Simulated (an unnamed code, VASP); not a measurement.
# AlAs: VASP beside the unnamed code, part 2 of 2

Aim: how closely do two programs agree when they are given the same cell, functional and k mesh? The cell is taken from a series of runs on this material, whose earlier steps may have relaxed, scaled, displaced or heated it; both programs get it as it stands.

VASP 6.6.1 and the unnamed code.

So far: Starting point; VASP: zone-centre phonons, PBE.

### 3. The unnamed code: zone-centre phonons, PBE

Level of this step: the unnamed code beside VASP: Kohn-Sham DFT, plane waves, PBE (unnamed code).

The unnamed code runs on its PAW soft_1 files.

The same cell, functional and mesh now go to the unnamed code, which takes its cutoff from its data sets.

Contents of input.yaml:

```yaml
crystal:
  lattice:
    - [0.0, 2.835379088, 2.8907722557]
    - [2.835379088, 0.0, 2.8907722557]
    - [2.835379088, 2.835379088, 0.0]
  atoms:
    - { symbol: Al, position: [0.0, 0.0, 0.0] }
    - { symbol: As, position: [0.75, 0.75, 0.75] }
kpoints:
  mp_grid: { grid: [12, 12, 12] }
hamiltonian:
  xc: pbe
  pseudopotentials: { kind: paw, paw: { folder: soft_1 } }
scf:
  occupations: { method: fixed }
output:
  eigenvalues: true
phonons:
  method: dfpt
  dielectric: true
  rigid_motions: translations
```

Started as:

```sh
$ dft run input.yaml --threads 4 --pin off --max-ram 10240MiB --backend cpu --events-out ev --progress --plain --runs-dir out
```

Numbers of over 12 decimals in the logs are rounded to 6 here.

Log:

```text
Engine: dft, x86_64-unknown-linux-gnu
Pseudopotentials: kind: paw
Pseudopotential: Al, paw, valence charge 3, recommended cutoff 420 eV (normal), soft_1/Al.paw
Pseudopotential: As, paw, valence charge 15, recommended cutoff 420 eV (normal), soft_1/As.paw
Functional definition: PBE
  parameter kappa = 0.804
  parameter beta = 0.066725
  exchange = pbe_x(kappa = kappa, mu = beta*pi^2/3)
  correlation = pbe_c(beta = beta)
Crystal: 2 atoms, lattice volume = 46.480 Å³
Basis set: ecut = 420 eV, 909 PW (Γ), exchange–correlation on 60×60×60 points (8 copies of the dense FFT grid, shifted against one another)
Bands: 13, of which v1, the nominal top of the filled ones, is band 9 counted from 1 (8 counted from 0)
Symmetry: 8 space group operations
k-points: 868 of 1728 (irreducible under 1 space group operation, time reversal used)
Non-local potential: Al, projectors of the file, l = 0: 2, l = 1: 2, l = 2: 1
Non-local potential: As, projectors of the file, l = 0: 2, l = 1: 2, l = 2: 3, l = 3: 1
PAW form: soft (Blöchl's): semilocal exchange-correlation on the pseudo side does not see the compensation charge
PAW one-centre angular grid: Al, 110 points (default); XC on 64 Gauss nodes
PAW one-centre angular grid: As, 590 points (default); XC on 64 Gauss nodes
Initial density: superposition of atomic densities (chi_scale 0.1, normalization cell, long waves kept (reshape's long-wave potential 0.00 eV rms))
Initial wavefunctions: pseudopotential atomic-orbital guess
Functional: x = pbe(κ = 0.804, μ = 0.219515), c = pbe(β = 0.066725)
SCF iter   1: F=—  HF=-5394.743133 eV  |F-HF|=—  |Δ(HF+E_count)|=         —  Δρ=3.55e-2  dr2=6.62e-1  ethr=3.10e-3  ⟨swp⟩=4.6  Hψ=57940  notcnv=0  defer=1548
preconditioner: auto → none  [insulator: Δε(μ)=1.779 eV  Ē_g=9.965 eV  n_scr=14 (ndim 8)  ℏωp=15.4 eV  f_vac=0.000  ε∞_Penn≈3.4]
SCF iter   2: F=—  HF=-5394.631827 eV  |F-HF|=—  |Δ(HF+E_count)|=   1.11e-1  Δρ=1.64e-2  dr2=9.24e-2  ethr=3.10e-3  ⟨swp⟩=2.1  Hψ=20373  notcnv=0  defer=1610
SCF iter   3: F=—  HF=-5394.623823 eV  |F-HF|=—  |Δ(HF+E_count)|=   8.00e-3  Δρ=4.24e-3  dr2=9.76e-3  ethr=5.13e-4  ⟨swp⟩=3.0  Hψ=20935  notcnv=0  defer=1633
SCF iter   4: F=—  HF=-5394.621104 eV  |F-HF|=—  |Δ(HF+E_count)|=   2.72e-3  Δρ=7.88e-4  dr2=1.51e-4  ethr=5.42e-5  ⟨swp⟩=2.0  Hψ=20844  notcnv=0  defer=1727
SCF iter   5: F=—  HF=-5394.621152 eV  |F-HF|=—  |Δ(HF+E_count)|=   4.72e-5  Δρ=2.00e-4  dr2=7.38e-6  ethr=8.41e-7  ⟨swp⟩=2.1  Hψ=15361  notcnv=0  defer=1735
SCF iter   6: F=—  HF=-5394.621158 eV  |F-HF|=—  |Δ(HF+E_count)|=   6.64e-6  Δρ=2.24e-5  dr2=1.21e-7  ethr=4.10e-8  ⟨swp⟩=2.0  Hψ=13880  notcnv=0
SCF iter   7: F=—  HF=-5394.621158 eV  |F-HF|=—  |Δ(HF+E_count)|=   1.88e-7  Δρ=1.66e-6  dr2=1.53e-9  ethr=6.73e-10  ⟨swp⟩=2.0  Hψ=19096  notcnv=0
SCF iter   8: F=-5394.621158 eV  HF=-5394.621158 eV  |F-HF|=1.82e-11  |Δ(HF+E_count)|=   1.69e-9  Δρ=1.85e-7  dr2=1.52e-11  ethr=1.00e-12  ⟨swp⟩=8.1  Hψ=68793  notcnv=0
SCF 1 converged in 8 iterations: F = -5394.621158 eV  dr2 = 1.52e-11
  greatest PAW one-centre occupation: 0.999 electrons in one spin orbital (limit 2), on the As atom at site 1 (counted from 0), in its partial waves of l = 2
NSCF: frozen V_eff on 3 k-points
DFPT response loops at Γ: preconditioner auto → none (the input reference at scf.mixing.eps_inf says where Resta's filter doesn't serve); β = 0.50; Broyden in place of MSR1
── the response to a field inside a basis, on 12×12×12 k-points: an SCF that follows is theirs, and a resumed run solves both again ──
Bands: 10, of which v1, the nominal top of the filled ones, is band 9 counted from 1 (8 counted from 0)
k-points: 468 of 1728 (irreducible under 2 space group operations, time reversal used)
Initial density: handed on by an earlier stage of this run
Initial wavefunctions: pseudopotential atomic-orbital guess (no wavefunctions were taken with the density)
Eigensolver: Dense (468 Hₖ)
SCF iter   1: F=—  HF=-5394.620059 eV  |F-HF|=—  |Δ(HF+E_count)|=         —  Δρ=6.50e-5  dr2=7.17e-7  ethr=1.00e-1
preconditioner: auto → none  [insulator: Δε(μ)=1.512 eV  Ē_g=7.608 eV  n_scr=14 (ndim 8)  ℏωp=15.4 eV  f_vac=0.006  ε∞_Penn≈5.1]
SCF iter   2: F=—  HF=-5394.620060 eV  |F-HF|=—  |Δ(HF+E_count)|=   8.08e-7  Δρ=3.61e-5  dr2=2.47e-7  ethr=3.98e-9
SCF iter   3: F=-5394.620061 eV  HF=-5394.620061 eV  |F-HF|=9.54e-9  |Δ(HF+E_count)|=   3.80e-7  Δρ=8.14e-6  dr2=2.38e-8  ethr=1.37e-9
SCF 1 converged in 3 iterations: F = -5394.620061 eV  dr2 = 2.38e-8
DFPT response loops at Γ: mixed as the last ones told, above
WARN: field response: ε∞ stands inside a basis, on 12×12×12 points; the force constants stand on the 12×12×12 k-mesh, whose period is 13.31 times the interband length at k = (0.0000, 0.0000, 0.0000), direct gap 1.827 eV, under 14: take them and everything formed from them as unconverged, and compare with a denser kpoints.mp_grid
SCF converged after 8 iterations
Free energy (F): -5394.621158 eV
Harris-Foulkes:  -5394.621158 eV  (|F-HF|=1.82e-11)
Internal energy: -5394.621158 eV  (E = F + TS)
E sigma→0 (E₀):  -5394.621158 eV
Fermi energy:    5.881558 eV
--- Per-component energies (eV) ---
  E_band       = -275.264341
  E_kinetic    = 120.250884
  E_local      = -2398.870202  (includes V_loc(G=0)·N_el)
  E_nonlocal   = -383.232547
  E_hartree    = 1302.693922
  E_xc         = -108.029335
  E_vxc        = -102.834398  (∫ρ·V_xc dr)
  E_paw        = -2482.971379  (= ΣΔE_a)
  E_vpaw       = -115.966165  (= ΣTr[D̂ρ^β])
  E_aug_tail   = -0.000007  (compensation charges beyond the density's cutoff)
  E_ewald      = -1444.462495
  E_smearing   = -0.000000  (= −TS)
  E_closure    = -0.000000  (closes the sum)
  Σ components = -5394.621158   (vs F -5394.621158, Δ=0.00e0)
--- Band table (eV; the first three rows and the last of 868) ---
  k-point 0: bands = [... 5 lower, -5.8765, 5.7848, 5.8816, 5.8816, 7.7089, 10.1017, 10.1017, 10.1331]
  k-point 1: bands = [... 5 lower, -5.8103, 5.0613, 5.7409, 5.8116, 8.2554, 10.1932, 10.2364, 10.2769]
  k-point 2: bands = [... 5 lower, -5.6177, 3.7712, 5.5482, 5.6403, 8.5490, 10.5269, 10.5395, 10.9483]
  k-point 867: bands = [... 5 lower, -4.5179, 0.3993, 4.9684, 5.1228, 7.9000, 10.4572, 10.5984, 13.5605]
--- Phonons (Γ-DFPT): 4 representative perturbations + reference, on 868 of 1728 k-points (Σ response iterations 12) ---
  k mesh reduced under 1 symmetry operation, with k and −k counted as one. Each operation leaves every solved perturbation unchanged. A smaller set is not considered because the run solves the response to a homogeneous field
  ASR residual: 1.066e-4 → 0.000e0 eV/Å²; symmetrization residual: 1.287e-6 eV/Å²
  ASR residual per site (eV/Å²): 1.54e-5 1.07e-4
  Γ frequencies (cm⁻¹): 0.00 0.00 0.00 348.91 348.91 350.73
  ε∞ (high-frequency dielectric tensor):
        9.395864    -0.000000    -0.000000
       -0.000000     9.395864    -0.000000
       -0.000000    -0.000000     9.507969
  ε⁰ (static dielectric tensor: ions relaxed, cell fixed):
       11.376536    -0.000000    -0.000000
       -0.000000    11.376536     0.000000
       -0.000000     0.000000    11.635371
  ε⁰ − ε∞ (ionic part):
        1.980672     0.000000    -0.000000
        0.000000     1.980672     0.000000
       -0.000000     0.000000     2.127402
  softest optical mode at Γ: 348.91 cm⁻¹; the repairs (sum rule, projections) moved no ω² at Γ by more than (0.68 cm⁻¹)²
  Born effective charges Z* (e; rows j = field, columns β = displacement):
    site 0:
         2.12562    0.00000   -0.00000
         0.00000    2.12562    0.00000
        -0.00000    0.00000    2.21444
    site 1:
        -2.12562   -0.00000    0.00000
        -0.00000   -2.12562    0.00000
         0.00000   -0.00000   -2.21444
  Z* charge neutrality: 1.372e-4 e pre-enforcement
  solved inside a basis spanned on kpoints, on 12×12×12 k-points, its susceptibility summed on 16×16×16: ε∞ is read to err by 2.7e-2, Z* by 1.6e-2 e (field_mesh: kpoints solves on kpoints); Z* is corrected for what the basis lacks
  optical modes at Γ without the LO–TO term, one row a degenerate level:
      ω (cm⁻¹)  modes    IR ((D/Å)²/amu)
        348.91      2            10.5093
        350.73      1             5.7030
  optical modes at Γ + LO–TO along q̂ = [1.0000, 0.0000, 0.0000]:
      ω (cm⁻¹)  modes    IR ((D/Å)²/amu)
        348.91      1             5.2547
        350.73      1             5.7030
        383.93      1             5.2547
  optical modes at Γ + LO–TO along q̂ = [0.0000, 1.0000, 0.0000]:
      ω (cm⁻¹)  modes    IR ((D/Å)²/amu)
        348.91      1             5.2547
        350.73      1             5.7030
        383.93      1             5.2547
  optical modes at Γ + LO–TO along q̂ = [0.0000, 0.0000, 1.0000]:
      ω (cm⁻¹)  modes    IR ((D/Å)²/amu)
        348.91      2            10.5093
        387.99      1             5.7030
```

Wall time 1.7 min (4 threads of Intel Xeon Platinum 8375C at 2.90GHz (Ice Lake), shared host); peak memory 2 GiB.

### 4. Differences

Known differences besides the potentials themselves: fixed occupations in the unnamed code, narrow Gaussian smearing in VASP; VASP's response is taken on the typed mesh, the unnamed code refines its own for the field response alone; the data sets hold 18 valence electrons in the unnamed code (on its PAW soft_1 files) and 8 in VASP; the cutoff is 420 eV in the unnamed code and 500 eV in VASP. Total energies have different zeros and are not compared.

The two programs side by side:

| quantity | unnamed code | VASP | difference |
| --- | --- | --- | --- |
| ε∞ xx | 9.40 | 9.47 | -0.79 % |
| ε∞ yy | 9.40 | 9.47 | -0.79 % |
| ε∞ zz | 9.51 | 9.58 | -0.71 % |
| Born charge of Al1 (mean of the diagonal) (e) | 2.16 | 2.14 | +0.01 |
| Born charge of As2 (mean of the diagonal) (e) | -2.16 | -2.14 | -0.01 |
| optical mode 1 to 2 (cm⁻¹) | 348.9 | 350.3 | -0.40 % |
| optical mode 3 (cm⁻¹) | 350.7 | 352.2 | -0.41 % |

Modes are paired by rising frequency, not by their patterns, so a pair may set unlike modes beside each other; they are those without the splitting of longitudinal modes.

### 5. What came out

| Property | Result |
| --- | --- |
| r.m.s. difference of the optical zone-centre modes, each program's sorted by frequency (zone-centre phonons, PBE) | 1.4 cm⁻¹ |
| difference in ε∞ xx (zone-centre phonons, PBE) | -0.8 % |

In words: The r.m.s. difference of the optical zone-centre modes, each program's sorted by frequency is 1.4 cm⁻¹ (zone-centre phonons, PBE). The data sets hold unlike numbers of valence electrons (18 in the unnamed code and 8 in VASP), so part of the differences may come from the potentials. Among the rows given in per cent, the largest difference of the zone-centre phonons, PBE pair is in ε∞ xx, -0.8 %. How closely two codes agree says nothing of how well the functional describes the real material.

[Lines on the potential files, build, host, timing and source positions are cut from VASP's logs without a mark.]

[Logs are printed without paths, hosts, clocks, repeated set-up lines and the standing remarks that a program may print on its own settings, such as how far it seeks lower states.]

[Hosts, paths, dates, database ids (printed as entryN), source tags and the programs' standing remarks are cut or masked in the printed files.]

[VASP runs that did not converge can be left out without a line of their own.]
